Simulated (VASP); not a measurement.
# CaPd5 (P6/mmm) in VASP: single point with PBE

Aim: the single point of CaPd5 with PBE.

Everything below comes from runs of VASP 6.6.1. Logs are shortened: lines on timing, memory, paths and dates and some standing lists are left out, and cuts for length are marked.

**1. The crystal as given**

Symmetry: P6/mmm, No. 191, hexagonal system. Conventional cell: a = 5.305 Å, b = 5.305 Å, c = 4.424 Å, α = 90.00°, β = 90.00°, γ = 120.00°. Ca (site symmetry 6/mmm) is surrounded by 18 Pd at 3.06 to 3.45 Å. Pd (site symmetry -6m2) is surrounded by 9 Pd at 2.69 to 3.06 Å and 3 Ca at 3.06 Å. Pd (site symmetry mmm) is surrounded by 8 Pd at 2.65 to 2.69 Å.

The cell comes from a database or a generator and needn't be the stable form of this composition.

**2. Single point, PBE**

INCAR reads:

```
PREC = Accurate ; ENCUT = 520
EDIFF = 1E-6 ; ISMEAR = 0
SIGMA = 0.1 ; LREAL = False
LASPH = True ; NELM = 100
ALGO = Fast ; ISIF = 2
LWAVE = False ; LCHARG = True
GGA = PE ; LELF = True
LVHAR = True ; NBANDS = 39
```

KPOINTS reads:

```
Automatic mesh
0
Gamma
  6 6 4
```

POSCAR reads:

```
CaPd5
1.0
    5.3048900000      0.0000000000      0.0000000000
   -2.6524450000      4.5941690000      0.0000000000
    0.0000000000      0.0000000000      4.4243740000
Ca Pd
1 5
Direct
    0.0000000000      0.0000000000      0.0000000000
    0.3333330000      0.6666670000      0.0000000000
    0.6666670000      0.3333330000      0.0000000000
    0.5000000000      0.0000000000      0.5000000000
    0.5000000000      0.5000000000      0.5000000000
    0.0000000000      0.5000000000      0.5000000000
```

Potentials or basis: VASP PAW PBE potentials, release 64 (Ca_sv, Pd).

Started as:

```
$ cat potpaw_PBE.64/Ca_sv/POTCAR potpaw_PBE.64/Pd/POTCAR > POTCAR
$ mpirun -np 1 vasp_std > vasp.out
```

OUTCAR:

```text
PREC = Accurate
   ENCUT = 520
   EDIFF = 1E-6
   ISMEAR = 0
   LREAL = False
   LASPH = True
   NELM = 100
   ISIF = 2
   GGA = PE

 ion  position               nearest neighbor table
   1  0.000  0.000  0.000-   2 3.06   3 3.06   2 3.06   3 3.06   3 3.06   2 3.06
   2  0.333  0.667  0.000-   4 2.69   4 2.69   6 2.69   6 2.69   5 2.69   5 2.69   3 3.06   1 3.06
                             3 3.06   1 3.06   1 3.06   3 3.06
   3  0.667  0.333  0.000-   4 2.69   4 2.69   6 2.69   6 2.69   5 2.69   5 2.69   2 3.06   1 3.06
                             2 3.06   1 3.06   1 3.06   2 3.06
   4  0.500  0.000  0.500-   5 2.65   6 2.65   5 2.65   6 2.65   2 2.69   3 2.69   2 2.69   3 2.69

   5  0.500  0.500  0.500-   4 2.65   4 2.65   6 2.65   6 2.65   2 2.69   3 2.69   2 2.69   3 2.69

   6  0.000  0.500  0.500-   4 2.65   4 2.65   5 2.65   5 2.65   2 2.69   3 2.69   2 2.69   3 2.69

  LATTYP: Found a hexagonal cell.
 ALAT       =     5.3048900000
 C/A-ratio  =     0.8340180475

  Lattice vectors:

 A1 = (   5.3048900000,   0.0000000000,   0.0000000000)
 A2 = (  -2.6524450000,   4.5941690000,   0.0000000000)
 A3 = (   0.0000000000,   0.0000000000,   4.4243740000)

Analysis of symmetry for initial positions (statically):
=====================================================================
 Subroutine PRICEL returns:
 Original cell was already a primitive cell.

 Routine SETGRP: Setting up the symmetry group for a
 hexagonal supercell.

 Subroutine GETGRP returns: Found 24 space group operations
 (whereof 24 operations were pure point group operations)
 out of a pool of 24 trial point group operations.

The static configuration has the point symmetry D_6h.

Analysis of symmetry for dynamics (positions and initial velocities):
=====================================================================
 Subroutine PRICEL returns:
 Original cell was already a primitive cell.

 Routine SETGRP: Setting up the symmetry group for a
 hexagonal supercell.

 Subroutine GETGRP returns: Found 24 space group operations
 (whereof 24 operations were pure point group operations)
 out of a pool of 24 trial point group operations.

The dynamic configuration has the point symmetry D_6h.

 Subroutine INISYM returns: Found 24 space group operations
 (whereof 24 operations are pure point group operations),
 and found     1 'primitive' translations

----------------------------------------------------------------------------------------
[... 101 lines left out ...]
   IBRION =     -1    ionic relax: 0-MD 1-quasi-New 2-CG
   NFREE  =      0    steps in history (QN), initial steepest desc. (CG)
   ISIF   =      2    stress and relaxation
   ISYM   =      2    0-nonsym 1-usesym 2-fastsym
   POTIM  = 0.5000    time-step for ionic-motion
   TEBEG  =    0.0;   TEEND  =   0.0 temperature during run
   PSTRESS=    0.0 pullay stress
   NELECT =      60.0000    total number of electrons
   NUPDOWN=      -1.0000    fix difference up-down
   EMIN   =  10.00;   EMAX   =-10.00  energy-range for DOS
   EFERMI =   0.00;   METHOD = LEGACY
   ISMEAR =     0;   SIGMA  =   0.10  broadening in eV -4-tet -1-fermi 0-gaus
   EFERMI_NEDOS =   21; number of points for ismear=-14 and -15
   IALGO  =     68    algorithm
   IMIX   =      4    mixing-type and parameters
     AMIX     =   0.40;   BMIX     =  1.00
     AMIX_MAG =   1.60;   BMIX_MAG =  1.00
  volume/ion in A,a.u.               =      17.97       121.28
  Fermi-wavevector in a.u.,A,eV,Ry     =   1.346522  2.544558 24.669023  1.813122
  Thomas-Fermi vector in A             =   2.474347
   LORBIT       =      0    0 simple, 1 ext, 2 COOP (PROOUT), +10 PAW based schemes
   GGA     = PE    functional components
   LHFCALC =     F    Hartree Fock is set to
   AEXX    =    0.0000 exact exchange contribution
   IVDW    =     0    specifies the selected vdW correction
   LEPSILON=     F    determine dielectric tensor
   LRPA    =     F    only Hartree local field effects (RPA)
 non-spin polarized calculation
 RMM-DIIS sequential band-by-band and
 Gauss-broadening in eV      SIGMA  =   0.10
  energy-cutoff  :      520.00
  volume of cell :      107.83
 maximum number of plane-waves:      2924
 NGX is ok and might be reduce to    40
   NGX = 19   NGY = 19   NGZ = 17

 number of electron      60.0000008 magnetization

 Free energy of the ion-electron system (eV)
  ---------------------------------------------------
  ext. energy  EPLUGINS =         0.00000000
  ---------------------------------------------------
  free energy    TOTEN  =       -30.26644348 eV

  energy without entropy =      -30.24711908  energy(sigma->0) =      -30.25678128

 E-fermi :   7.1967     XC(G=0): -11.6589

 val. band max:        7.1797174982   @ k =   0.1667   0.0000   0.5000
 cond. band min:       7.2021077904   @ k =   0.3333   0.1667   0.5000
 fundamental gap:      0.0223902922
 Fermi energy:         7.1967354697

 k-point     1 :       0.0000    0.0000    0.0000
  band No.  band energies     occupation
      1     -33.1911      2.00000
      2     -14.2312      2.00000
      3     -14.1990      2.00000
      4     -14.1990      2.00000
      5       0.5946      2.00000
      6       1.9833      2.00000
[... 871 lines left out ...]
     38      12.2433      0.00000
     39      12.2440      0.00000

------------------------ aborting loop because EDIFF is reached ----------------------------------------

  FORCE on cell =-STRESS in cart. coord.  units (eV):
  Direction    XX          YY          ZZ          XY          YZ          ZX
  --------------------------------------------------------------------------------------
  -------------------------------------------------------------------------------------
  Total        1.5365248      1.5365245      2.4846103      0.0000000     -0.0000000     -0.0000000
  in kB       22.8304769     22.8304719     36.9176194      0.0000000     -0.0000000     -0.0000000
  external PRESSURE =      27.5261894 kB  Pullay stress =       0.0000000 kB

 VOLUME and BASIS-vectors are now :
 -----------------------------------------------------------------------------
  energy-cutoff  :      520.00
  volume of cell :      107.83
      direct lattice vectors                 reciprocal lattice vectors
     5.304890000  0.000000000  0.000000000     0.188505322  0.108833611  0.000000000
    -2.652445000  4.594169000  0.000000000     0.000000000  0.217667221  0.000000000
     0.000000000  0.000000000  4.424374000     0.000000000  0.000000000  0.226020675

 POSITION                                       TOTAL-FORCE (eV/Angst)
 -----------------------------------------------------------------------------------
      0.00000      0.00000      0.00000        -0.000000      0.000000     -0.000000
     -0.00000      3.06278      0.00000         0.000000      0.000000     -0.000000
      2.65245      1.53139      0.00000        -0.000000      0.000000      0.000000
      2.65245      0.00000      2.21219         0.000000      0.000000     -0.000000
      1.32622      2.29708      2.21219        -0.000000      0.000000     -0.000000
     -1.32622      2.29708      2.21219        -0.000000      0.000000     -0.000000
 -----------------------------------------------------------------------------------
    total drift:                               -0.000000      0.000000      0.000000

  FREE ENERGIE OF THE ION-ELECTRON SYSTEM (eV)
  ---------------------------------------------------
  free  energy   TOTEN  =       -30.2664434819 eV

  energy  without entropy=      -30.2471190842  energy(sigma->0) =      -30.25678128
```

OSZICAR:

```text
N       E                     dE             d eps       ncg     rms          rms(c)
DAV:   1     0.435623983532E+03    0.43562E+03   -0.30238E+04  1638   0.151E+03
DAV:   2    -0.148985710611E+02   -0.45052E+03   -0.43034E+03  1771   0.361E+02
DAV:   3    -0.311010189268E+02   -0.16202E+02   -0.15718E+02  2069   0.676E+01
DAV:   4    -0.317054014776E+02   -0.60438E+00   -0.60249E+00  2504   0.103E+01
DAV:   5    -0.317114373340E+02   -0.60359E-02   -0.60353E-02  1995   0.101E+00    0.149E+01
RMM:   6    -0.305755079842E+02    0.11359E+01   -0.62924E+00  1723   0.132E+01    0.823E+00
RMM:   7    -0.304202624308E+02    0.15525E+00   -0.10927E+00  1671   0.542E+00    0.505E+00
RMM:   8    -0.302905524181E+02    0.12971E+00   -0.30279E-01  1706   0.293E+00    0.280E+00
RMM:   9    -0.302654325870E+02    0.25120E-01   -0.50090E-02  1835   0.125E+00    0.226E-01
RMM:  10    -0.302660143492E+02   -0.58176E-03   -0.10794E-02  2050   0.462E-01    0.123E-01
RMM:  11    -0.302663150291E+02   -0.30068E-03   -0.26766E-03  2083   0.262E-01    0.606E-02
RMM:  12    -0.302663925058E+02   -0.77477E-04   -0.11961E-03  2328   0.140E-01    0.236E-02
RMM:  13    -0.302664292363E+02   -0.36730E-04   -0.35199E-04  2763   0.544E-02    0.137E-02
RMM:  14    -0.302664383343E+02   -0.90980E-05   -0.87232E-05  2515   0.276E-02    0.109E-02
RMM:  15    -0.302664409119E+02   -0.25776E-05   -0.35304E-05  2299   0.218E-02    0.348E-03
RMM:  16    -0.302664425513E+02   -0.16394E-05   -0.14490E-05  1841   0.110E-02    0.169E-03
RMM:  17    -0.302664434819E+02   -0.93062E-06   -0.66934E-06  1588   0.686E-03
   1 F= -.30266443E+02 E0= -.30256781E+02  d E =-.193244E-01
```

Run time: 58 s. Hardware: 1 thread of Intel Xeon 6975P-C (Granite Rapids), shared host; peak memory 0.27 GiB.

Results:

| Quantity | Value |
| --- | --- |
| Free energy | -30.2664 eV |
| Pressure | 2.8 GPa |
| Band gap on the k mesh | none (metal or under the smearing width) |

Levels at points of the mesh, in eV from the Fermi level:
```csv
k point,band 26,band 27,band 28,band 29,band 30,band 31,band 32,band 33,band 34,band 35
"(0.00, 0.00, 0.00)",-0.84,-0.84,0.23,0.23,0.45,2.06,2.49,2.91,2.91,3.42
"(0.50, 0.00, 0.00)",-1.30,-1.23,-1.13,-1.11,-0.78,0.24,1.66,2.50,3.35,4.05
"(0.00, 0.00, 0.50)",-0.61,-0.61,-0.32,0.33,0.33,0.45,1.88,1.88,2.23,2.62
"(0.50, 0.00, 0.50)",-1.05,-1.02,-0.65,-0.50,0.30,0.33,0.38,1.02,3.05,3.18
```
